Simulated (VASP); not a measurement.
# Ti3Tl (I4/mmm) in VASP: notebook

Runs on Ti3Tl. Level: r2SCAN. Tasks: single point.

Everything below comes from runs of VASP 6.6.1. Logs are shortened: lines on timing, memory, paths and dates and some standing lists are left out, and cuts for length are marked.

## Step 1: The cell of the first run

It takes space group I4/mmm (No. 139, tetragonal). Conventional cell: a = 4.052 Å, b = 4.052 Å, c = 8.855 Å, α = 90.00°, β = 90.00°, γ = 90.00°. Within 3.8 Å of Ti (site symmetry -4m2) lie 8 Ti at 2.86 to 3.00 Å and 4 Tl at 3.00 Å. Ti (site symmetry 4/mmm) has 4 Tl at 2.86 Å and 8 Ti at 3.00 Å within 3.8 Å. Tl (site symmetry 4/mmm) has 12 Ti at 2.86 to 3.00 Å within 3.8 Å.

## Step 2: Single point, r2SCAN

Contents of POSCAR:

```
Ti3Tl
1.0
   -2.0257544800      2.0257544800      4.4277368400
    2.0257544800     -2.0257544800      4.4277368400
    2.0257544800      2.0257544800     -4.4277368400
Ti Tl
3 1
Direct
    0.7500000000      0.2500000000      0.5000000000
    0.2500000000      0.7500000000      0.5000000000
    0.5000000000      0.5000000000      0.0000000000
    0.0000000000      0.0000000000      0.0000000000
```

Contents of INCAR.step1:

```
SYSTEM = Ti3Tl
PREC = Accurate
ENCUT = 520
ISMEAR = 0
SIGMA = 0.1
LREAL = .False.
LASPH = .True.
NELM = 100
NBANDS = 32
GGA = PE
ALGO = Normal
EDIFF = 1E-4
LWAVE = .True.
LCHARG = .False.
```

Contents of INCAR.step2:

```
SYSTEM = Ti3Tl
PREC = Accurate
ENCUT = 520
EDIFF = 1E-7
ISMEAR = 0
SIGMA = 0.1
LREAL = .False.
LASPH = .True.
NELM = 100
ALGO = Normal
ISIF = 2
LWAVE = .False.
LCHARG = .False.
METAGGA = R2SCAN
LMIXTAU = .True.
NBANDS = 32
ISTART = 1
```

Contents of KPOINTS:

```
regular mesh
0
Gamma
  1 1 1
  0 0 0
```

Potentials or basis: VASP PAW PBE potentials, release 64 (Ti_sv, Tl_d).

Command:

```
$ cat potpaw_PBE.64/Ti_sv/POTCAR potpaw_PBE.64/Tl_d/POTCAR > POTCAR
$ cp INCAR.step1 INCAR
$ mpirun -np 1 vasp_gam > vasp.out
$ cp INCAR.step2 INCAR
$ mpirun -np 1 vasp_gam > vasp.out
```

OUTCAR:

```text
SYSTEM = Ti3Tl
   PREC = Accurate
   ENCUT = 520
   EDIFF = 1E-7
   ISMEAR = 0
   LREAL = .False.
   LASPH = .True.
   NELM = 100
   ISIF = 2
   METAGGA = R2SCAN
   ISTART = 1

 ion  position               nearest neighbor table
   1  0.750  0.250  0.500-   2 2.86   2 2.86   2 2.86   2 2.86   4 3.00   4 3.00   4 3.00   4 3.00

   2  0.250  0.750  0.500-   1 2.86   1 2.86   1 2.86   1 2.86   4 3.00   4 3.00   4 3.00   4 3.00

   3  0.500  0.500  0.000-   4 2.86   4 2.86   4 2.86   4 2.86
   4  0.000  0.000  0.000-   3 2.86   3 2.86   3 2.86   3 2.86   2 3.00   1 3.00   2 3.00   2 3.00
                             1 3.00   1 3.00   2 3.00   1 3.00

  LATTYP: Found a body centered tetragonal cell.
 ALAT       =     4.0515089600
 C/A-ratio  =     2.1857223487

  Lattice vectors:

 A1 = (  -2.0257544800,   2.0257544800,   4.4277368400)
 A2 = (   2.0257544800,  -2.0257544800,   4.4277368400)
 A3 = (   2.0257544800,   2.0257544800,  -4.4277368400)

Analysis of symmetry for initial positions (statically):
=====================================================================
 Subroutine PRICEL returns:
 Original cell was already a primitive cell.

 Routine SETGRP: Setting up the symmetry group for a
 body centered tetragonal supercell.

 Subroutine GETGRP returns: Found 16 space group operations
 (whereof 16 operations were pure point group operations)
 out of a pool of 16 trial point group operations.

The static configuration has the point symmetry D_4h.

Analysis of symmetry for dynamics (positions and initial velocities):
=====================================================================
 Subroutine PRICEL returns:
 Original cell was already a primitive cell.

 Routine SETGRP: Setting up the symmetry group for a
 body centered tetragonal supercell.

 Subroutine GETGRP returns: Found 16 space group operations
 (whereof 16 operations were pure point group operations)
 out of a pool of 16 trial point group operations.

The dynamic configuration has the point symmetry D_4h.

 Subroutine INISYM returns: Found 16 space group operations
 (whereof 16 operations are pure point group operations),
 and found     1 'primitive' translations

----------------------------------------------------------------------------------------

                                     Primitive cell
[... 68 lines left out ...]
   LASPH  =      T    aspherical Exc in radial PAW
   ENCUT  =  520.0 eV  38.22 Ry    6.18 a.u.   9.81  9.81  9.81*2*pi/ulx,y,z
   NELM   =    100;   NELMIN=  2; NELMDL=  0     # of ELM steps
   EDIFF  = 0.1E-06   stopping-criterion for ELM
   LREAL  =      F    real-space projection
   EDIFFG = 0.1E-05   stopping-criterion for IOM
   NSW    =      0    number of steps for IOM
   IBRION =     -1    ionic relax: 0-MD 1-quasi-New 2-CG
   NFREE  =      0    steps in history (QN), initial steepest desc. (CG)
   ISIF   =      2    stress and relaxation
   ISYM   =      2    0-nonsym 1-usesym 2-fastsym
   POTIM  = 0.5000    time-step for ionic-motion
   TEBEG  =    0.0;   TEEND  =   0.0 temperature during run
   PSTRESS=    0.0 pullay stress
   NELECT =      49.0000    total number of electrons
   NUPDOWN=      -1.0000    fix difference up-down
   EMIN   =  10.00;   EMAX   =-10.00  energy-range for DOS
   EFERMI =   0.00;   METHOD = LEGACY
   ISMEAR =     0;   SIGMA  =   0.10  broadening in eV -4-tet -1-fermi 0-gaus
   EFERMI_NEDOS =   21; number of points for ismear=-14 and -15
   IALGO  =     38    algorithm
   IMIX   =      4    mixing-type and parameters
     AMIX     =   0.40;   BMIX     =  1.00
     AMIX_MAG =   1.60;   BMIX_MAG =  1.00
  volume/ion in A,a.u.               =      18.17       122.62
  Fermi-wavevector in a.u.,A,eV,Ry     =   1.435495  2.712692 28.036794  2.060646
  Thomas-Fermi vector in A             =   2.554787
   LORBIT       =      0    0 simple, 1 ext, 2 COOP (PROOUT), +10 PAW based schemes
   METAGGA = R2SCAN    functional components
   LHFCALC =     F    Hartree Fock is set to
   AEXX    =    0.0000 exact exchange contribution
   IVDW    =     0    specifies the selected vdW correction
   LEPSILON=     F    determine dielectric tensor
   LRPA    =     F    only Hartree local field effects (RPA)
 non-spin polarized calculation
 Gauss-broadening in eV      SIGMA  =   0.10
  energy-cutoff  :      520.00
  volume of cell :       72.68
 maximum number of plane-waves:       981
 NGX is ok and might be reduce to    40
   NGX = 19   NGY = 19   NGZ = 19

 number of electron      48.9999992 magnetization

 Free energy of the ion-electron system (eV)
  ---------------------------------------------------
  ext. energy  EPLUGINS =         0.00000000
  ---------------------------------------------------
  free energy    TOTEN  =       -89.62779429 eV

  energy without entropy =      -89.56663076  energy(sigma->0) =      -89.59721252

 E-fermi :   9.0203     XC(G=0): -12.5038

 val. band max:        9.0184339411   @ k =   0.0000   0.0000   0.0000
 cond. band min:       9.2528717421   @ k =   0.0000   0.0000   0.0000
 fundamental gap:      0.2344378010
 Fermi energy:         9.0202956808

 k-point     1 :       0.0000    0.0000    0.0000
  band No.  band energies     occupation
      1     -50.3990      2.00000
      2     -49.2212      2.00000
      3     -49.1197      2.00000
      4     -26.2330      2.00000
      5     -25.3988      2.00000
      6     -25.3987      2.00000
[... 24 lines left out ...]
     31      12.2567      0.00000
     32      12.2567      0.00000

------------------------ aborting loop because EDIFF is reached ----------------------------------------

  FORCE on cell =-STRESS in cart. coord.  units (eV):
  Direction    XX          YY          ZZ          XY          YZ          ZX
  --------------------------------------------------------------------------------------
  -------------------------------------------------------------------------------------
  Total       -6.5469942     -6.5469942     -0.0149099      0.0000000      0.0000000      0.0000000
  in kB     -144.3235268   -144.3235268     -0.3286778      0.0000000      0.0000000      0.0000000
  external PRESSURE =     -96.3252438 kB  Pullay stress =       0.0000000 kB

 VOLUME and BASIS-vectors are now :
 -----------------------------------------------------------------------------
  energy-cutoff  :      520.00
  volume of cell :       72.68
      direct lattice vectors                 reciprocal lattice vectors
    -2.025754480  2.025754480  4.427736840     0.000000000  0.246821619  0.112924507
     2.025754480 -2.025754480  4.427736840     0.246821619  0.000000000  0.112924507
     2.025754480  2.025754480 -4.427736840     0.246821619  0.246821619  0.000000000

 POSITION                                       TOTAL-FORCE (eV/Angst)
 -----------------------------------------------------------------------------------
      0.00000      2.02575      2.21387        -0.000000     -0.000000     -0.000000
      2.02575      0.00000      2.21387        -0.000000      0.000000      0.000000
      0.00000      0.00000      4.42774         0.000000      0.000000     -0.000000
      0.00000      0.00000      0.00000         0.000000      0.000000     -0.000000
 -----------------------------------------------------------------------------------
    total drift:                               -0.000000     -0.000000      0.000000

  FREE ENERGIE OF THE ION-ELECTRON SYSTEM (eV)
  ---------------------------------------------------
  free  energy   TOTEN  =       -89.6277942908 eV

  energy  without entropy=      -89.5666307553  energy(sigma->0) =      -89.59721252
```

OUTCAR.step1:

```text
SYSTEM = Ti3Tl
   PREC = Accurate
   ENCUT = 520
   ISMEAR = 0
   LREAL = .False.
   LASPH = .True.
[... 242 lines left out ...]
      2.02575      0.00000      2.21387        -0.000000      0.000000      0.000000
      0.00000      0.00000      4.42774        -0.000000     -0.000000     -0.000000
      0.00000      0.00000      0.00000        -0.000000     -0.000000     -0.000000
 -----------------------------------------------------------------------------------
    total drift:                               -0.000000     -0.000000      0.000000

  FREE ENERGIE OF THE ION-ELECTRON SYSTEM (eV)
  ---------------------------------------------------
  free  energy   TOTEN  =       -23.0092493988 eV

  energy  without entropy=      -22.8864100274  energy(sigma->0) =      -22.94782971
```

It took 42 s on 1 thread of Intel Xeon 6975P-C (Granite Rapids), shared host; peak memory 0.24 GiB.

Results:

| Property | Result |
| --- | --- |
| Free energy | -89.6278 eV |
| Pressure | -9.6 GPa |
| Band gap on the k mesh | zero (an odd number of electrons rules out a gap without spin polarisation) |

Stress tensor (GPa, compression positive):
```
-14.43   0.00   0.00
  0.00 -14.43   0.00
  0.00   0.00  -0.03
```

Caveat: the k points lie up to 1.71 Å⁻¹ apart, too coarse for converged energies and pressures of a metal; the PAW data sets were made with another functional, which shifts forces and pressure a little; spin-orbit coupling is left out, which moves the levels of the heavy elements.

## Step 3: Single point, r2SCAN

POSCAR is that of step 2.

Contents of INCAR.step1:

```
PREC = Accurate ; ENCUT = 520
ISMEAR = 0 ; SIGMA = 0.1
LREAL = False ; LASPH = True
NELM = 100 ; NBANDS = 32
GGA = PE ; ALGO = Normal
EDIFF = 1E-4 ; LWAVE = True
LCHARG = False
```

Contents of INCAR.step2:

```
PREC = Accurate ; ENCUT = 520
EDIFF = 1E-6 ; ISMEAR = 0
SIGMA = 0.1 ; LREAL = False
LASPH = True ; NELM = 100
ALGO = Normal ; ISIF = 2
LWAVE = False ; LCHARG = True
METAGGA = R2SCAN ; LMIXTAU = True
LELF = True ; LVHAR = True
NBANDS = 32 ; ISTART = 1
```

Contents of KPOINTS:

```
Automatic mesh
0
Gamma
  2 2 2
```

Potentials or basis: VASP PAW PBE potentials, release 64 (Ti_sv, Tl_d).

Command:

```
$ cat potpaw_PBE.64/Ti_sv/POTCAR potpaw_PBE.64/Tl_d/POTCAR > POTCAR
$ cp INCAR.step1 INCAR
$ mpirun -np 1 vasp_std > vasp.out
$ cp INCAR.step2 INCAR
$ mpirun -np 1 vasp_std > vasp.out
```

It took 56 s on 1 thread of Intel Xeon 6975P-C (Granite Rapids), shared host; peak memory 0.25 GiB.

It converged, with:

| Item | Value |
| --- | --- |
| Free energy | -92.0511 eV |
| Pressure | 0.7 GPa |
| Band gap on the k mesh | zero (an odd number of electrons rules out a gap without spin polarisation) |

Stress tensor (GPa, compression positive):
```
-0.86  0.00  0.00
 0.00 -0.86  0.00
 0.00  0.00  3.75
```

Levels at points of the mesh, in eV from the Fermi level:
```tsv
k point	band 22	band 23	band 24	band 25	band 26	band 27
(0.00, 0.00, 0.00)	-1.53	-1.21	-0.30	-0.16	0.08	0.08
(0.50, 0.00, 0.00)	-1.43	-1.23	-0.78	0.28	0.41	0.63
(0.50, 0.50, 0.00)	-1.96	-1.84	-0.61	-0.57	0.05	0.26
(0.50, 0.50, 0.50)	-1.10	-1.07	-1.07	0.04	0.76	0.76
```

Caveat: the k points lie up to 0.85 Å⁻¹ apart, too coarse for converged energies and pressures of a metal; the PAW data sets were made with another functional, which shifts forces and pressure a little; spin-orbit coupling is left out, which moves the levels of the heavy elements.

The gap in the log of VASP goes by the Fermi energy; the results here count the filled bands.